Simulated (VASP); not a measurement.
# Na2CdSn (P6_3/mmc) in VASP: single point with r2SCAN

Aim: the single point of Na2CdSn with r2SCAN.

Everything below comes from runs of VASP 6.6.1. Logs are shortened: lines on timing, memory, paths and dates and some standing lists are left out, and cuts for length are marked.

## Step 1: The cell of the first run

It takes space group P6_3/mmc (No. 194, hexagonal). Conventional cell: a = 4.995 Å, b = 4.995 Å, c = 10.068 Å, α = 90.00°, β = 90.00°, γ = 120.00°. Within 4.5 Å of Na (site symmetry 3m) lie 4 Na at 3.33 to 3.37 Å and 6 Cd at 3.34 to 4.42 Å and 4 Sn at 3.34 to 3.35 Å. Cd (site symmetry -6m2) has 3 Sn at 2.88 Å and 6 Na at 3.34 Å within 3.8 Å. Sn (site symmetry -6m2) has 3 Cd at 2.88 Å and 8 Na at 3.34 to 3.35 Å within 3.8 Å.

## Step 2: Single point, r2SCAN

File POSCAR:

```
Na2CdSn
1.0
    4.9952305748      0.0000000000      0.0000000000
   -2.4976152874      4.3259965756      0.0000000000
    0.0000000000      0.0000000000     10.0683522055
Na Cd Sn
4 2 2
Direct
    0.3333333333      0.6666666667      0.4174303417
    0.6666666667      0.3333333333      0.9174303417
    0.3333333333      0.6666666667      0.0825696583
    0.6666666667      0.3333333333      0.5825696583
    0.0000000000      0.0000000000      0.2500000000
    0.0000000000      0.0000000000      0.7500000000
    0.3333333333      0.6666666667      0.7500000000
    0.6666666667      0.3333333333      0.2500000000
```

File INCAR.step1:

```
PREC = Accurate ; ENCUT = 520
ISMEAR = -1 ; SIGMA = 0.1
LREAL = False ; LASPH = True
NELM = 100 ; NBANDS = 50
GGA = PE ; ALGO = Normal
EDIFF = 1E-4 ; LWAVE = True
LCHARG = False
```

File INCAR.step2:

```
PREC = Accurate ; ENCUT = 520
EDIFF = 1E-6 ; ISMEAR = -1
SIGMA = 0.1 ; LREAL = False
LASPH = True ; NELM = 100
ALGO = Normal ; ISIF = 2
LWAVE = False ; LCHARG = False
METAGGA = R2SCAN ; LMIXTAU = True
NBANDS = 50 ; ISTART = 1
```

File KPOINTS:

```
regular mesh
0
Gamma
  7 7 3
```

Potentials or basis: VASP PAW PBE potentials, release 64 (Na_pv, Cd, Sn_d).

Command:

```bash
cat potpaw_PBE.64/Na_pv/POTCAR potpaw_PBE.64/Cd/POTCAR potpaw_PBE.64/Sn_d/POTCAR > POTCAR
cp INCAR.step1 INCAR
mpirun -np 1 vasp_std > vasp.out
cp INCAR.step2 INCAR
mpirun -np 1 vasp_std > vasp.out
```

OUTCAR:

```text
PREC = Accurate
   ENCUT = 520
   EDIFF = 1E-6
   ISMEAR = -1
   LREAL = False
   LASPH = True
   NELM = 100
   ISIF = 2
   METAGGA = R2SCAN
   ISTART = 1

 ion  position               nearest neighbor table
   1  0.333  0.667  0.417-
   2  0.667  0.333  0.917-
   3  0.333  0.667  0.083-
   4  0.667  0.333  0.583-
   5  0.000  0.000  0.250-   8 2.88   8 2.88   8 2.88
   6  0.000  0.000  0.750-   7 2.88   7 2.88   7 2.88
   7  0.333  0.667  0.750-   6 2.88   6 2.88   6 2.88
   8  0.667  0.333  0.250-   5 2.88   5 2.88   5 2.88

  LATTYP: Found a hexagonal cell.
 ALAT       =     4.9952305748
 C/A-ratio  =     2.0155930852

  Lattice vectors:

 A1 = (   4.9952305748,   0.0000000000,   0.0000000000)
 A2 = (  -2.4976152874,   4.3259965756,   0.0000000000)
 A3 = (   0.0000000000,   0.0000000000,  10.0683522055)

Analysis of symmetry for initial positions (statically):
=====================================================================
 Subroutine PRICEL returns:
 Original cell was already a primitive cell.

 Routine SETGRP: Setting up the symmetry group for a
 hexagonal supercell.

 Subroutine GETGRP returns: Found 24 space group operations
 (whereof 12 operations were pure point group operations)
 out of a pool of 24 trial point group operations.

The static configuration has the point symmetry D_3d.
 The point group associated with its full space group is D_6h.

Analysis of symmetry for dynamics (positions and initial velocities):
=====================================================================
 Subroutine PRICEL returns:
 Original cell was already a primitive cell.

 Routine SETGRP: Setting up the symmetry group for a
 hexagonal supercell.

 Subroutine GETGRP returns: Found 24 space group operations
 (whereof 12 operations were pure point group operations)
 out of a pool of 24 trial point group operations.

The dynamic configuration has the point symmetry D_3d.
 The point group associated with its full space group is D_6h.

 Subroutine INISYM returns: Found 24 space group operations
 (whereof 12 operations are pure point group operations),
 and found     1 'primitive' translations

----------------------------------------------------------------------------------------

                                     Primitive cell

  volume of cell :     217.5706

  direct lattice vectors                    reciprocal lattice vectors
     4.995230575  0.000000000  0.000000000     0.200190959  0.115580304  0.000000000
    -2.497615287  4.325996576  0.000000000     0.000000000  0.231160608  0.000000000
     0.000000000  0.000000000 10.068352206     0.000000000  0.000000000  0.099321118

  length of vectors
     4.995230575  4.995230575 10.068352206     0.231160608  0.231160608  0.099321118

  position of ions in fractional coordinates (direct lattice)
     0.333333333  0.666666667  0.417430342
     0.666666667  0.333333333  0.917430342
     0.333333333  0.666666667  0.082569658
     0.666666667  0.333333333  0.582569658
     0.000000000  0.000000000  0.250000000
     0.000000000  0.000000000  0.750000000
     0.333333333  0.666666667  0.750000000
     0.666666667  0.333333333  0.250000000

  ion indices of the primitive-cell ions
   primitive index   ion index
                 1           1
                 2           2
                 3           3
                 4           4
                 5           5
                 6           6
                 7           7
                 8           8

----------------------------------------------------------------------------------------

 KPOINTS: regular mesh

Automatic generation of k-mesh.
 Grid dimensions read from file:
 generate k-points for:    7    7    3

 Generating k-lattice:

  Cartesian coordinates                     Fractional coordinates (reciprocal lattice)
     0.028598708  0.016511472  0.000000000     0.142857143  0.000000000  0.000000000
     0.000000000  0.033022944  0.000000000     0.000000000  0.142857143  0.000000000
     0.000000000  0.000000000  0.033107039     0.000000000  0.000000000  0.333333333

  Length of vectors
     0.033022944  0.033022944  0.033107039

  Shift w.r.t. Gamma in fractional coordinates (k-lattice)
     0.000000000  0.000000000  0.000000000

 Subroutine IBZKPT returns following result:
 ===========================================

 Found     16 irreducible k-points:

 Following reciprocal coordinates:
            Coordinates               Weight
  0.000000  0.000000  0.000000      1.000000
  0.142857 -0.000000  0.000000      6.000000
  0.285714  0.000000  0.000000      6.000000
  0.428571  0.000000  0.000000      6.000000
  0.142857  0.142857  0.000000      6.000000
  0.285714  0.142857  0.000000     12.000000
[... 8 lines left out ...]
  0.428571  0.142857  0.333333     12.000000
  0.285714  0.285714  0.333333     12.000000
   k-points           NKPTS =     16   k-points in BZ     NKDIM =     16   number of bands    NBANDS=     50
   number of dos      NEDOS =    301   number of ions     NIONS =      8
   total plane-waves  NPLWV = 128000
   dimension x,y,z NGX =    40 NGY =   40 NGZ =   80
   dimension x,y,z NGXF=    80 NGYF=   80 NGZF=  160
   ions per type =               4   2   2
   NGX,Y,Z   is equivalent  to a cutoff of  13.31, 13.31, 13.21 a.u.
   NGXF,Y,Z  is equivalent  to a cutoff of  26.62, 26.62, 26.42 a.u.
 SYSTEM =  unknown system
   PREC   = accura    normal or accurate (medium, high low for compatibility)
   ISTART =      1    job   : 0-new  1-cont  2-samecut
   ICHARG =      0    charge: 1-file 2-atom 10-const
   ISPIN  =      1    spin polarized calculation?
   LNONCOLLINEAR =      F non collinear calculations
   LSORBIT =      F    spin-orbit coupling
   LASPH  =      T    aspherical Exc in radial PAW
   ENCUT  =  520.0 eV  38.22 Ry    6.18 a.u.   9.29  9.29 18.72*2*pi/ulx,y,z
   NELM   =    100;   NELMIN=  2; NELMDL=  0     # of ELM steps
   EDIFF  = 0.1E-05   stopping-criterion for ELM
   LREAL  =      F    real-space projection
   EDIFFG = 0.1E-04   stopping-criterion for IOM
   NSW    =      0    number of steps for IOM
   IBRION =     -1    ionic relax: 0-MD 1-quasi-New 2-CG
   NFREE  =      0    steps in history (QN), initial steepest desc. (CG)
   ISIF   =      2    stress and relaxation
   ISYM   =      2    0-nonsym 1-usesym 2-fastsym
   POTIM  = 0.5000    time-step for ionic-motion
   TEBEG  =    0.0;   TEEND  =   0.0 temperature during run
   PSTRESS=    0.0 pullay stress
   NELECT =      80.0000    total number of electrons
   NUPDOWN=      -1.0000    fix difference up-down
   EMIN   =  10.00;   EMAX   =-10.00  energy-range for DOS
   EFERMI =   0.00;   METHOD = LEGACY
   ISMEAR =    -1;   SIGMA  =   0.10  broadening in eV -4-tet -1-fermi 0-gaus
   EFERMI_NEDOS =   21; number of points for ismear=-14 and -15
   IALGO  =     38    algorithm
   IMIX   =      4    mixing-type and parameters
     AMIX     =   0.40;   BMIX     =  1.00
     AMIX_MAG =   1.60;   BMIX_MAG =  1.00
  volume/ion in A,a.u.               =      27.20       183.53
  Fermi-wavevector in a.u.,A,eV,Ry     =   1.172838  2.216343 18.715488  1.375550
  Thomas-Fermi vector in A             =   2.309261
   LORBIT       =      0    0 simple, 1 ext, 2 COOP (PROOUT), +10 PAW based schemes
   METAGGA = R2SCAN    functional components
   LHFCALC =     F    Hartree Fock is set to
   AEXX    =    0.0000 exact exchange contribution
   IVDW    =     0    specifies the selected vdW correction
   LEPSILON=     F    determine dielectric tensor
   LRPA    =     F    only Hartree local field effects (RPA)
 non-spin polarized calculation
  energy-cutoff  :      520.00
  volume of cell :      217.57
 maximum number of plane-waves:      5893
 NGX is ok and might be reduce to    40
   NGX = 19   NGY = 19   NGZ = 37

 number of electron      79.9999986 magnetization

 Free energy of the ion-electron system (eV)
  ---------------------------------------------------
  ext. energy  EPLUGINS =         0.00000000
  ---------------------------------------------------
  free energy    TOTEN  =      -106.18881708 eV

  energy without entropy =     -106.16300195  energy(sigma->0) =     -106.17590952

 E-fermi :   2.9777     XC(G=0):  -9.1555

 val. band max:        2.9183870847   @ k =   0.0000   0.0000   0.0000
 cond. band min:       2.9790811924   @ k =   0.0000   0.0000   0.0000
 fundamental gap:      0.0606941077
 Fermi energy:         2.9777186278

 k-point     1 :       0.0000    0.0000    0.0000
  band No.  band energies     occupation
      1     -23.0135      2.00000
      2     -23.0133      2.00000
      3     -23.0127      2.00000
      4     -23.0104      2.00000
      5     -23.0102      2.00000
      6     -23.0006      2.00000
[... 42 lines left out ...]
     49       8.0439      0.00000
     50       8.0853      0.00000

 k-point     2 :       0.1429   -0.0000    0.0000
  band No.  band energies     occupation
      1     -23.0152      2.00000
      2     -23.0141      2.00000
      3     -23.0135      2.00000
      4     -23.0110      2.00000
      5     -23.0105      2.00000
      6     -22.9987      2.00000
[... 42 lines left out ...]
     49       6.8767      0.00000
     50       7.5540      0.00000

 k-point     3 :       0.2857    0.0000    0.0000
  band No.  band energies     occupation
      1     -23.0183      2.00000
      2     -23.0154      2.00000
      3     -23.0151      2.00000
      4     -23.0124      2.00000
      5     -23.0111      2.00000
      6     -22.9977      2.00000
[... 678 lines left out ...]
     49       8.9691      0.00000
     50       9.1789      0.00000

 k-point    16 :       0.2857    0.2857    0.3333
  band No.  band energies     occupation
      1     -23.0177      2.00000
      2     -23.0177      2.00000
      3     -23.0167      2.00000
      4     -23.0161      2.00000
      5     -23.0093      2.00000
      6     -23.0073      2.00000
[... 42 lines left out ...]
     49       7.7371      0.00000
     50       8.6045      0.00000

------------------------ aborting loop because EDIFF is reached ----------------------------------------

  FORCE on cell =-STRESS in cart. coord.  units (eV):
  Direction    XX          YY          ZZ          XY          YZ          ZX
  --------------------------------------------------------------------------------------
  -------------------------------------------------------------------------------------
  Total       -0.0432334     -0.0432334     -0.0998537      0.0000000     -0.0000000      0.0000000
  in kB       -0.3183683     -0.3183683     -0.7353167      0.0000000     -0.0000000      0.0000000
  external PRESSURE =      -0.4573511 kB  Pullay stress =       0.0000000 kB

 VOLUME and BASIS-vectors are now :
 -----------------------------------------------------------------------------
  energy-cutoff  :      520.00
  volume of cell :      217.57
      direct lattice vectors                 reciprocal lattice vectors
     4.995230575  0.000000000  0.000000000     0.200190959  0.115580304  0.000000000
    -2.497615287  4.325996576  0.000000000     0.000000000  0.231160608  0.000000000
     0.000000000  0.000000000 10.068352206     0.000000000  0.000000000  0.099321118

 POSITION                                       TOTAL-FORCE (eV/Angst)
 -----------------------------------------------------------------------------------
     -0.00000      2.88400      4.20284         0.000000     -0.000000     -0.034415
      2.49762      1.44200      9.23701        -0.000000     -0.000000     -0.034415
     -0.00000      2.88400      0.83134         0.000000      0.000000      0.034415
      2.49762      1.44200      5.86552         0.000000      0.000000      0.034415
      0.00000      0.00000      2.51709        -0.000000      0.000000     -0.000000
      0.00000      0.00000      7.55126        -0.000000     -0.000000     -0.000000
     -0.00000      2.88400      7.55126        -0.000000      0.000000      0.000000
      2.49762      1.44200      2.51709        -0.000000      0.000000      0.000000
 -----------------------------------------------------------------------------------
    total drift:                                0.000000     -0.000000     -0.000000

  FREE ENERGIE OF THE ION-ELECTRON SYSTEM (eV)
  ---------------------------------------------------
  free  energy   TOTEN  =      -106.1888170794 eV

  energy  without entropy=     -106.1630019525  energy(sigma->0) =     -106.17590952
```

Run time: 12 min. Hardware: 1 thread of Intel Xeon Platinum 8259CL at 2.50GHz (Skylake/Cascade Lake), shared host; peak memory 0.45 GiB.

Results:

```
Free energy   : -106.1888 eV
Pressure      : 0.0 GPa
Largest force : 0.034 eV/Å
```

Forces in eV/Å, atoms in the order of the input:
```
Na   0.000  0.000 -0.034
Na   0.000  0.000 -0.034
Na   0.000  0.000  0.034
Na   0.000  0.000  0.034
Cd   0.000  0.000  0.000
Cd   0.000  0.000  0.000
Sn   0.000  0.000  0.000
Sn   0.000  0.000  0.000
```

Caveat: the PAW data sets were made with another functional, which shifts forces and pressure a little; spin-orbit coupling is left out, which moves the levels of the heavy elements.
